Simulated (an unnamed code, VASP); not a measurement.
# AlAs: VASP beside the unnamed code

One calculation is typed for both programs; each brings its own data sets. How far apart do they land? The cell is taken from a series of runs on this material, whose earlier steps may have relaxed, scaled, displaced or heated it; both programs get it as it stands.

Calculated with the unnamed code; plane waves, with VASP 6.6.1 beside it; LDA.

**1. The structure**

The structure is cubic, space group F-43m (No. 216). Conventional cell: a = 5.666 Å, b = 5.666 Å, c = 5.666 Å, α = 90.00°, β = 90.00°, γ = 90.00°. Al has 4 As at 2.45 Å nearest. As has 4 Al at 2.45 Å nearest. Farther neighbours are not listed.

**2. The unnamed code: zone-centre phonons, LDA, pair 1**

The unnamed code runs on its PAW soft_1 files.

Second derivatives magnify differences that forces hide, and they need a tight electronic threshold.

File input.yaml:

```yaml
crystal:
  lattice:
    - [0.0, 2.8330759109, 2.8330759109]
    - [2.8330759109, 0.0, 2.8330759109]
    - [2.8330759109, 2.8330759109, 0.0]
  atoms:
    - { symbol: Al, position: [0.0, 0.0, 0.0] }
    - { symbol: As, position: [0.75, 0.75, 0.75] }
kpoints:
  mp_grid: { grid: [12, 12, 12] }
hamiltonian:
  xc: lda
  pseudopotentials: { kind: paw, paw: { folder: soft_1 }, xc_functional: pbe }
scf:
  occupations: { method: fixed }
output:
  eigenvalues: true
phonons:
  method: dfpt
  dielectric: true
  rigid_motions: translations
```

Command:

```bash
> dft run input.yaml --threads 4 --pin off --max-ram 10240MiB --backend cpu --events-out ev --progress --plain --runs-dir out
```

Numbers of over 12 decimals in the logs are rounded to 6 here.

The log of the run:

```text
Engine: dft, x86_64-unknown-linux-gnu
Pseudopotentials: kind: paw
Pseudopotential: Al, paw, valence charge 3, recommended cutoff 420 eV (normal), soft_1/Al.paw
Pseudopotential: As, paw, valence charge 15, recommended cutoff 420 eV (normal), soft_1/As.paw
Functional definition: SPW92
  exchange = slater_x
  correlation = pw_c
Crystal: 2 atoms, lattice volume = 45.478 Å³
Basis set: ecut = 420 eV, 893 PW (Γ), exchange–correlation on 54×54×54 points (8 copies of the dense FFT grid, shifted against one another)
Bands: 13, of which v1, the nominal top of the filled ones, is band 9 counted from 1 (8 counted from 0)
Symmetry: 24 space group operations
k-points: 280 of 1728 (irreducible under 4 space group operations, time reversal used)
Non-local potential: Al, projectors of the file, l = 0: 2, l = 1: 2, l = 2: 1
Non-local potential: As, projectors of the file, l = 0: 2, l = 1: 2, l = 2: 3, l = 3: 1
PAW form: soft (Blöchl's): semilocal exchange-correlation on the pseudo side does not see the compensation charge
PAW frozen core: Al, regenerated for the run's functional, and the local potential with it (the file was generated under x = pbe(κ = 0.804, μ = 0.219515), c = pbe(β = 0.066725))
PAW frozen core: As, regenerated for the run's functional, and the local potential with it (the file was generated under x = pbe(κ = 0.804, μ = 0.219515), c = pbe(β = 0.066725))
PAW one-centre angular grid: Al, 110 points (default); XC on 64 Gauss nodes
PAW one-centre angular grid: As, 590 points (default); XC on 64 Gauss nodes
Initial density: superposition of atomic densities (chi_scale 0.1, normalization cell, long waves kept (reshape's long-wave potential 0.00 eV rms))
Initial wavefunctions: pseudopotential atomic-orbital guess
Functional: x = slater, c = lda
SCF iter   1: F=—  HF=-5287.747070 eV  |F-HF|=—  |Δ(HF+E_count)|=         —  Δρ=3.71e-2  dr2=7.53e-1  ethr=3.10e-3  ⟨swp⟩=4.6  Hψ=18736  notcnv=0  defer=484
preconditioner: auto → none  [insulator: Δε(μ)=1.911 eV  Ē_g=10.108 eV  n_scr=14 (ndim 8)  ℏωp=15.6 eV  f_vac=0.000  ε∞_Penn≈3.4]
SCF iter   2: F=—  HF=-5287.519833 eV  |F-HF|=—  |Δ(HF+E_count)|=   2.27e-1  Δρ=1.56e-2  dr2=8.23e-2  ethr=3.10e-3  ⟨swp⟩=2.1  Hψ=6749  notcnv=0  defer=486
SCF iter   3: F=—  HF=-5287.495402 eV  |F-HF|=—  |Δ(HF+E_count)|=   2.44e-2  Δρ=4.25e-3  dr2=8.57e-3  ethr=4.57e-4  ⟨swp⟩=2.6  Hψ=6560  notcnv=0  defer=513
SCF iter   4: F=—  HF=-5287.491896 eV  |F-HF|=—  |Δ(HF+E_count)|=   3.51e-3  Δρ=8.92e-4  dr2=2.05e-4  ethr=4.76e-5  ⟨swp⟩=2.1  Hψ=6688  notcnv=0  defer=548
SCF iter   5: F=—  HF=-5287.491853 eV  |F-HF|=—  |Δ(HF+E_count)|=   4.33e-5  Δρ=1.69e-4  dr2=4.92e-6  ethr=1.14e-6  ⟨swp⟩=3.0  Hψ=5427  notcnv=0  defer=548
SCF iter   6: F=—  HF=-5287.491854 eV  |F-HF|=—  |Δ(HF+E_count)|=   8.50e-7  Δρ=2.03e-5  dr2=6.65e-8  ethr=2.73e-8  ⟨swp⟩=2.0  Hψ=6010  notcnv=0
SCF iter   7: F=—  HF=-5287.491853 eV  |F-HF|=—  |Δ(HF+E_count)|=   2.51e-7  Δρ=8.68e-7  dr2=2.58e-10  ethr=3.70e-10  ⟨swp⟩=2.5  Hψ=6073  notcnv=0
SCF iter   8: F=-5287.491853 eV  HF=-5287.491853 eV  |F-HF|=0.00e0  |Δ(HF+E_count)|=  2.28e-10  Δρ=6.11e-8  dr2=6.74e-13  ethr=1.00e-12  ⟨swp⟩=7.5  Hψ=21374  notcnv=0
SCF 1 converged in 8 iterations: F = -5287.491853 eV  dr2 = 6.74e-13
  greatest PAW one-centre occupation: 0.999 electrons in one spin orbital (limit 2), on the As atom at site 1 (counted from 0), in its partial waves of l = 2
NSCF: frozen V_eff on 1 k-points
DFPT response loops at Γ: preconditioner auto → none (the input reference at scf.mixing.eps_inf says where Resta's filter doesn't serve); β = 0.50; Broyden in place of MSR1
── the response to a field inside a basis, on 12×12×12 k-points: an SCF that follows is theirs, and a resumed run solves both again ──
Bands: 10, of which v1, the nominal top of the filled ones, is band 9 counted from 1 (8 counted from 0)
k-points: 182 of 1728 (irreducible under 6 space group operations, time reversal used)
Initial density: handed on by an earlier stage of this run
Initial wavefunctions: pseudopotential atomic-orbital guess (no wavefunctions were taken with the density)
Eigensolver: Dense (182 Hₖ)
SCF iter   1: F=—  HF=-5287.490687 eV  |F-HF|=—  |Δ(HF+E_count)|=         —  Δρ=6.94e-5  dr2=8.33e-7  ethr=1.00e-1
preconditioner: auto → none  [insulator: Δε(μ)=1.451 eV  Ē_g=7.632 eV  n_scr=14 (ndim 8)  ℏωp=15.6 eV  f_vac=0.002  ε∞_Penn≈5.2]
SCF iter   2: F=—  HF=-5287.490686 eV  |F-HF|=—  |Δ(HF+E_count)|=   2.40e-7  Δρ=3.87e-5  dr2=2.92e-7  ethr=4.63e-9
SCF iter   3: F=-5287.490686 eV  HF=-5287.490686 eV  |F-HF|=3.49e-8  |Δ(HF+E_count)|=   4.03e-8  Δρ=8.27e-6  dr2=2.56e-8  ethr=1.62e-9
SCF 1 converged in 3 iterations: F = -5287.490686 eV  dr2 = 2.56e-8
DFPT response loops at Γ: mixed as the last ones told, above
WARN: field response: ε∞ stands inside a basis, on 12×12×12 points; the force constants stand on the 12×12×12 k-mesh, whose period is 13.31 times the interband length at k = (0.0000, 0.0000, 0.0000), direct gap 1.828 eV, under 14: take them and everything formed from them as unconverged, and compare with a denser kpoints.mp_grid
SCF converged after 8 iterations
Free energy (F): -5287.491853 eV
Harris-Foulkes:  -5287.491853 eV  (|F-HF|=0.00e0)
Internal energy: -5287.491853 eV  (E = F + TS)
E sigma→0 (E₀):  -5287.491853 eV
Fermi energy:    5.832002 eV
--- Per-component energies (eV) ---
  E_band       = -277.732185
  E_kinetic    = 121.222016
  E_local      = -2389.124648  (includes V_loc(G=0)·N_el)
  E_nonlocal   = -378.964519
  E_hartree    = 1297.506965
  E_xc         = -107.704766
  E_vxc        = -103.620481  (∫ρ·V_xc dr)
  E_paw        = -2377.597326  (= ΣΔE_a)
  E_vpaw       = -122.258452  (= ΣTr[D̂ρ^β])
  E_aug_tail   = -0.000009  (compensation charges beyond the density's cutoff)
  E_ewald      = -1454.960513
  E_core_change = 2.130946  (= ΣΔE_core)
  E_smearing   = -0.000000  (= −TS)
  E_closure    = -0.000000  (closes the sum)
  Σ components = -5287.491853   (vs F -5287.491853, Δ=0.00e0)
--- Band table (eV; the first three rows and the last of 280) ---
  k-point 0: bands = [... 5 lower, -6.0605, 5.8320, 5.8320, 5.8320, 7.6602, 10.0951, 10.0951, 10.0951]
  k-point 1: bands = [... 5 lower, -5.9927, 5.0233, 5.7563, 5.7563, 8.2213, 10.1923, 10.2310, 10.2310]
  k-point 2: bands = [... 5 lower, -5.7956, 3.7056, 5.5716, 5.5716, 8.5102, 10.5263, 10.5263, 10.9190]
  k-point 279: bands = [... 5 lower, -4.0972, 0.7522, 2.6550, 3.0143, 10.0853, 11.3885, 11.4454, 11.8161]
--- Phonons (Γ-DFPT): 2 representative perturbations + reference, on 280 of 1728 k-points (Σ response iterations 6) ---
  k mesh reduced under 4 symmetry operations, with k and −k counted as one. Each operation leaves every solved perturbation unchanged. A smaller set is not considered because the run solves the response to a homogeneous field
  ASR residual: 2.345e-5 → 0.000e0 eV/Å²; symmetrization residual: 9.355e-7 eV/Å²
  ASR residual per site (eV/Å²): 2.34e-5 1.80e-5
  Γ frequencies (cm⁻¹): 0.00 0.00 0.00 350.19 350.19 350.19
  ε∞ (high-frequency dielectric tensor):
        9.560501     0.000000     0.000000
        0.000000     9.560501     0.000000
        0.000000     0.000000     9.560501
  ε⁰ (static dielectric tensor: ions relaxed, cell fixed):
       11.640681     0.000000     0.000000
        0.000000    11.640681     0.000000
        0.000000     0.000000    11.640681
  ε⁰ − ε∞ (ionic part):
        2.080179    -0.000000     0.000000
       -0.000000     2.080179     0.000000
        0.000000     0.000000     2.080179
  softest optical mode at Γ: 350.19 cm⁻¹; the repairs (sum rule, projections) moved no ω² at Γ by more than (0.54 cm⁻¹)²
  Born effective charges Z* (e; rows j = field, columns β = displacement):
    site 0:
         2.16264   -0.00000    0.00000
        -0.00000    2.16264   -0.00000
         0.00000   -0.00000    2.16264
    site 1:
        -2.16264    0.00000   -0.00000
         0.00000   -2.16264    0.00000
        -0.00000    0.00000   -2.16264
  Z* charge neutrality: 1.803e-5 e pre-enforcement
  solved inside a basis spanned on kpoints, on 12×12×12 k-points, its susceptibility summed on 16×16×16: ε∞ is read to err by 2.7e-2, Z* by 1.6e-2 e (field_mesh: kpoints solves on kpoints); Z* is corrected for what the basis lacks
  optical modes at Γ without the LO–TO term, one row a degenerate level:
      ω (cm⁻¹)  modes    IR ((D/Å)²/amu)
        350.19      3            16.3180
  optical modes at Γ + LO–TO along q̂ = [1.0000, 0.0000, 0.0000]:
      ω (cm⁻¹)  modes    IR ((D/Å)²/amu)
        350.19      2            10.8787
        386.41      1             5.4393
  optical modes at Γ + LO–TO along q̂ = [0.0000, 1.0000, 0.0000]:
      ω (cm⁻¹)  modes    IR ((D/Å)²/amu)
        350.19      2            10.8787
        386.41      1             5.4393
  optical modes at Γ + LO–TO along q̂ = [0.0000, 0.0000, 1.0000]:
      ω (cm⁻¹)  modes    IR ((D/Å)²/amu)
        350.19      2            10.8787
        386.41      1             5.4393
```

Run time: 30 s. Hardware: 4 threads of AMD EPYC 7B13 (Zen 3), shared host; peak memory 0.89 GiB.

Reading the cycles: dr2 is the Hartree energy of the density residual (eV), the measure of convergence; HF is the Harris–Foulkes estimate of the energy, which meets the free energy F at convergence.

(Part 1 of 3 ends here.)

[Lines on the potential files, build, host, timing and source positions are cut from VASP's logs without a mark.]

[Logs are printed without paths, hosts, clocks, repeated set-up lines and the standing remarks that a program may print on its own settings, such as how far it seeks lower states.]

[Hosts, paths, dates, database ids (printed as entryN), source tags and the programs' standing remarks are cut or masked in the printed files.]

[VASP runs that did not converge can be left out without a line of their own.]
